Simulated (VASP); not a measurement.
# O (P-1) in VASP: single point with PBE+D3(BJ)

Aim: the single point of O with PBE+D3(BJ).

All numbers are computed with VASP 6.6.1; they aren't measurements. Logs are shortened: lines on timing, memory, paths and dates and some standing lists are left out, and cuts for length are marked.

**1. The cell of the first run**

The typed cell holds 2 atoms: a = 4.203 Å, b = 4.203 Å, c = 4.203 Å, α = 46.97°, β = 46.97°, γ = 46.97°.

**2. Single point, PBE+D3(BJ)**

The input, POSCAR:

```
O
1.0
    1.6749479049      0.9670316238      3.7319995215
   -1.6749479049      0.9670316238      3.7319995215
    0.0000000000     -1.9340632475      3.7319995215
O
2
Direct
    0.0369080000      0.0302170000      0.0524690000
    0.9671570000      0.9717790000      0.8946660000
```

The input, INCAR.step1:

```
SYSTEM = O
PREC = Accurate
ENCUT = 520
EDIFF = 1E-7
ISMEAR = -5
SIGMA = 0.05
LREAL = .False.
LASPH = .True.
NELM = 60
ALGO = Normal
ISIF = 2
LWAVE = .False.
LCHARG = .True.
GGA = PE
IVDW = 12
NBANDS = 13
```

The input, KPOINTS.step1:

```
regular mesh
0
Gamma
  7 7 7
  0 0 0
```

The input, INCAR.step2:

```
SYSTEM = O
PREC = Accurate
ENCUT = 520
EDIFF = 1E-7
ISMEAR = -5
SIGMA = 0.05
LREAL = .False.
LASPH = .True.
NELM = 60
ALGO = Normal
ISIF = 2
LWAVE = .False.
LCHARG = .False.
GGA = PE
IVDW = 12
LORBIT = 11
NEDOS = 1001
ICHARG = 11
```

The input, KPOINTS.step2:

```
regular mesh
0
Gamma
  11 11 11
  0 0 0
```

Potentials or basis: VASP PAW PBE potentials, release 64 (O).

Command:

```
> cat potpaw_PBE.64/O/POTCAR > POTCAR
> cp INCAR.step1 INCAR
> cp KPOINTS.step1 KPOINTS
> mpirun -np 1 vasp_std > vasp.out
> cp INCAR.step2 INCAR
> cp KPOINTS.step2 KPOINTS
> mpirun -np 1 vasp_std > vasp.out
```

OUTCAR:

```text
SYSTEM = O
   PREC = Accurate
   ENCUT = 520
   EDIFF = 1E-7
   ISMEAR = -5
   LREAL = .False.
   LASPH = .True.
   NELM = 60
   ISIF = 2
   GGA = PE
   IVDW = 12
   LORBIT = 11
   ICHARG = 11
 IVDW          = 12

 ion  position               nearest neighbor table
   1  0.037  0.030  0.052-   2 1.08
   2  0.967  0.972  0.895-   1 1.08

  LATTYP: Found a trigonal (rhomboedric) cell.
 ALAT       =     4.2033820995
 COS(alpha) =     0.6824333683

  Lattice vectors:

 A1 = (   1.6749479049,   0.9670316238,   3.7319995215)
 A2 = (  -1.6749479049,   0.9670316238,   3.7319995215)
 A3 = (   0.0000000000,  -1.9340632475,   3.7319995215)

Analysis of symmetry for initial positions (statically):
=====================================================================
 Subroutine PRICEL returns:
 Original cell was already a primitive cell.

 Routine SETGRP: Setting up the symmetry group for a
 trigonal (rhombohedral) supercell.

 Subroutine GETGRP returns: Found  2 space group operations
 (whereof  1 operations were pure point group operations)
 out of a pool of 12 trial point group operations.

The static configuration has the point symmetry C_1 .
 The point group associated with its full space group is S_2 .

Analysis of symmetry for dynamics (positions and initial velocities):
=====================================================================
 Subroutine PRICEL returns:
 Original cell was already a primitive cell.

 Routine SETGRP: Setting up the symmetry group for a
 trigonal (rhombohedral) supercell.

 Subroutine GETGRP returns: Found  2 space group operations
 (whereof  1 operations were pure point group operations)
 out of a pool of 12 trial point group operations.

The dynamic configuration has the point symmetry C_1 .
 The point group associated with its full space group is S_2 .

 Subroutine INISYM returns: Found  2 space group operations
 (whereof  1 operations are pure point group operations),
 and found     1 'primitive' translations

----------------------------------------------------------------------------------------

                                     Primitive cell

  volume of cell :      36.2689

  direct lattice vectors                    reciprocal lattice vectors
     1.674947905  0.967031624  3.731999522     0.298516747  0.172348724  0.089317625
    -1.674947905  0.967031624  3.731999522    -0.298516747  0.172348724  0.089317625
     0.000000000 -1.934063247  3.731999522     0.000000000 -0.344697449  0.089317625

  length of vectors
     4.203382099  4.203382099  4.203382099     0.356081408  0.356081408  0.356081408

  position of ions in fractional coordinates (direct lattice)
     0.036908000  0.030217000  0.052469000
     0.967157000  0.971779000  0.894666000

  ion indices of the primitive-cell ions
   primitive index   ion index
                 1           1
                 2           2

----------------------------------------------------------------------------------------

 KPOINTS: regular mesh

Automatic generation of k-mesh.
 Grid dimensions read from file:
 generate k-points for:   11   11   11

 Generating k-lattice:

  Cartesian coordinates                     Fractional coordinates (reciprocal lattice)
     0.027137886  0.015668066  0.008119784     0.090909091 -0.000000000  0.000000000
    -0.027137886  0.015668066  0.008119784    -0.000000000  0.090909091  0.000000000
     0.000000000 -0.031336132  0.008119784     0.000000000  0.000000000  0.090909091

  Length of vectors
     0.032371037  0.032371037  0.032371037

  Shift w.r.t. Gamma in fractional coordinates (k-lattice)
     0.000000000  0.000000000  0.000000000

 TETIRR: Found   3990 inequivalent tetrahedra from     7986

 Subroutine IBZKPT returns following result:
 ===========================================

 Found    666 irreducible k-points:

 Following reciprocal coordinates:
            Coordinates               Weight
  0.000000  0.000000  0.000000      1.000000
  0.090909 -0.000000  0.000000      2.000000
 -0.000000  0.090909  0.000000      2.000000
 -0.000000 -0.000000  0.090909      2.000000
  0.181818  0.000000 -0.000000      2.000000
  0.000000  0.181818 -0.000000      2.000000
[... 16 lines left out ...]
 -0.090909 -0.181818  0.000000      2.000000
  0.090909 -0.000000  0.181818      2.000000
 [... further k-points ...]
   k-points           NKPTS =    666   k-points in BZ     NKDIM =    666   number of bands    NBANDS=     10
   number of dos      NEDOS =   1001   number of ions     NIONS =      2
   total plane-waves  NPLWV =  32768
   dimension x,y,z NGX =    32 NGY =   32 NGZ =   32
   dimension x,y,z NGXF=    64 NGYF=   64 NGZF=   64
   ions per type =               2
   NGX,Y,Z   is equivalent  to a cutoff of  12.66, 12.66, 12.66 a.u.
   NGXF,Y,Z  is equivalent  to a cutoff of  25.31, 25.31, 25.31 a.u.
 SYSTEM =  O
   PREC   = accura    normal or accurate (medium, high low for compatibility)
   ISTART =      0    job   : 0-new  1-cont  2-samecut
   ICHARG =     11    charge: 1-file 2-atom 10-const
   ISPIN  =      1    spin polarized calculation?
   LNONCOLLINEAR =      F non collinear calculations
   LSORBIT =      F    spin-orbit coupling
   LASPH  =      T    aspherical Exc in radial PAW
   ENCUT  =  520.0 eV  38.22 Ry    6.18 a.u.   7.82  7.82  7.82*2*pi/ulx,y,z
   NELM   =     60;   NELMIN=  2; NELMDL=  0     # of ELM steps
   EDIFF  = 0.1E-06   stopping-criterion for ELM
   LREAL  =      F    real-space projection
   EDIFFG = 0.1E-05   stopping-criterion for IOM
   NSW    =      0    number of steps for IOM
   IBRION =     -1    ionic relax: 0-MD 1-quasi-New 2-CG
   NFREE  =      0    steps in history (QN), initial steepest desc. (CG)
   ISIF   =      2    stress and relaxation
   ISYM   =      2    0-nonsym 1-usesym 2-fastsym
   POTIM  = 0.5000    time-step for ionic-motion
   TEBEG  =    0.0;   TEEND  =   0.0 temperature during run
   PSTRESS=    0.0 pullay stress
   NELECT =      12.0000    total number of electrons
   NUPDOWN=      -1.0000    fix difference up-down
   EMIN   =  10.00;   EMAX   =-10.00  energy-range for DOS
   EFERMI =   0.00;   METHOD = LEGACY
   ISMEAR =    -5;   SIGMA  =   0.05  broadening in eV -4-tet -1-fermi 0-gaus
   EFERMI_NEDOS =   21; number of points for ismear=-14 and -15
   IALGO  =     38    algorithm
   IMIX   =      4    mixing-type and parameters
     AMIX     =   0.40;   BMIX     =  1.00
     AMIX_MAG =   1.60;   BMIX_MAG =  1.00
  volume/ion in A,a.u.               =      18.13       122.38
  Fermi-wavevector in a.u.,A,eV,Ry     =   1.132288  2.139714 17.443710  1.282077
  Thomas-Fermi vector in A             =   2.268989
   LORBIT       =     11    0 simple, 1 ext, 2 COOP (PROOUT), +10 PAW based schemes
   GGA     = PE    functional components
   LHFCALC =     F    Hartree Fock is set to
   AEXX    =    0.0000 exact exchange contribution
   IVDW    =    12    specifies the selected vdW correction
   LEPSILON=     F    determine dielectric tensor
   LRPA    =     F    only Hartree local field effects (RPA)
 non-spin polarized calculation
 Fermi weights with tetrahedron method with Bloechl corrections
  energy-cutoff  :      520.00
  volume of cell :       36.27
 maximum number of plane-waves:      1001

 number of electron      11.9999999 magnetization

 Free energy of the ion-electron system (eV)
  ---------------------------------------------------
  ext. energy  EPLUGINS =         0.00000000
  ---------------------------------------------------
  free energy    TOTEN  =        -7.91662143 eV

  energy without entropy =       -7.91662143  energy(sigma->0) =       -7.91662143

 E-fermi :  -0.8693     XC(G=0):  -7.1430

 val. band max:       -0.8578604638   @ k =   0.2727   0.0909  -0.0000
 cond. band min:      -0.8752155330   @ k =  -0.0909  -0.4545   0.0000
 fundamental gap:     -0.0173550692
 Fermi energy:        -0.8692918732

 k-point     1 :       0.0000    0.0000    0.0000
  band No.  band energies     occupation
      1     -32.1767      2.00000
      2     -14.8391      2.00000
      3     -10.2400      2.00000
      4     -10.1238      2.00000
      5     -10.1116      2.00000
      6      -0.7200      0.00000
      7      -0.6123      0.00000
      8       4.3268      0.00000
      9      10.7774      0.00000
     10      12.7234      0.00000

 k-point     2 :       0.0909   -0.0000    0.0000
  band No.  band energies     occupation
      1     -32.1724      2.00000
      2     -14.8362      2.00000
      3     -10.3432      2.00000
      4     -10.1274      2.00000
      5     -10.0373      2.00000
      6      -0.7321      0.00000
      7      -0.6530      0.00000
      8       4.4693      0.00000
      9      10.8004      0.00000
     10      12.8000      0.00000

 k-point     3 :      -0.0000    0.0909    0.0000
  band No.  band energies     occupation
      1     -32.1724      2.00000
      2     -14.8358      2.00000
      3     -10.3453      2.00000
      4     -10.1255      2.00000
      5     -10.0386      2.00000
      6      -0.7321      0.00000
      7      -0.6498      0.00000
      8       4.4695      0.00000
      9      10.7902      0.00000
     10      12.8105      0.00000
[... 248 lines left out ...]
 k-point    23 :      -0.0909   -0.1818    0.0000
  band No.  band energies     occupation
      1     -32.1640      2.00000
      2     -14.8469      2.00000
      3     -10.4598      2.00000
      4     -10.1603      2.00000
      5      -9.9283      2.00000
      6      -0.7966     -0.06883
      7      -0.6426      0.00000
      8       4.7787      0.00000
      9      10.3633      0.00000
     10      13.0383      0.00000

 k-point    24 :       0.0909   -0.0000    0.1818
  band No.  band energies     occupation
      1     -32.1640      2.00000
      2     -14.8729      2.00000
      3     -10.4071      2.00000
      4     -10.1579      2.00000
      5      -9.9172      2.00000
      6      -0.8480      0.72442
      7      -0.6751      0.00000
      8       4.7245      0.00000
      9      10.6016      0.00000
     10      12.6005      0.00000

 [... further k-points ...]

------------------------ aborting loop because EDIFF is reached ----------------------------------------

 Edisp (eV)   -0.08642

 E8    (eV) :    -0.0205

  FORCE on cell =-STRESS in cart. coord.  units (eV):
  Direction    XX          YY          ZZ          XY          YZ          ZX
  --------------------------------------------------------------------------------------
  -------------------------------------------------------------------------------------
  Total      -1.06960    -0.38484    19.89796    -0.06799    -3.05862     0.32055
  in kB     -47.24947   -17.00019   878.99076    -3.00347  -135.11431    14.16010
  external pressure =      271.58 kB  Pullay stress =        0.00 kB

 VOLUME and BASIS-vectors are now :
 -----------------------------------------------------------------------------
  energy-cutoff  :      520.00
  volume of cell :       36.27
      direct lattice vectors                 reciprocal lattice vectors
     1.674947905  0.967031624  3.731999522     0.298516747  0.172348724  0.089317625
    -1.674947905  0.967031624  3.731999522    -0.298516747  0.172348724  0.089317625
     0.000000000 -1.934063247  3.731999522     0.000000000 -0.344697449  0.089317625

 POSITION                                       TOTAL-FORCE (eV/Angst)
 -----------------------------------------------------------------------------------
      0.01121     -0.03657      0.44632         0.295038     -2.850484     18.897719
     -0.00774      0.14467     10.57500        -0.295038      2.850484    -18.897719
 -----------------------------------------------------------------------------------
    total drift:                               -0.000000      0.000017      0.000001

  FREE ENERGIE OF THE ION-ELECTRON SYSTEM (eV)
  ---------------------------------------------------
  free  energy   TOTEN  =        -8.0030443207 eV

  energy  without entropy=       -8.0030443207  energy(sigma->0) =       -8.00304432

 total charge

# of ion       s       p       d       tot
------------------------------------------
    1        1.632   3.514   0.000   5.147
    2        1.632   3.514   0.000   5.147
--------------------------------------------------
tot          3.265   7.028   0.000  10.293
```

It took 67 s on 1 thread of Intel Xeon 6975P-C (Granite Rapids), shared host; peak memory 0.33 GiB.

What came out:

- Valence electrons inside the program's atomic spheres: O 5.15
- Dispersion energy per atom: -0.043 eV

Levels at points of the mesh, in eV from the Fermi level:
```tsv
k point	band 3	band 4	band 5	band 6	band 7	band 8	band 9	band 10
(0.00, 0.00, 0.00)	-9.37	-9.25	-9.24	0.15	0.26	5.20	11.65	13.59
```

Caveat: the standard files for N, O and F lose accuracy on very short bonds; spin is off for a triplet molecule; tetrahedron occupations give inexact forces and stress in metals.
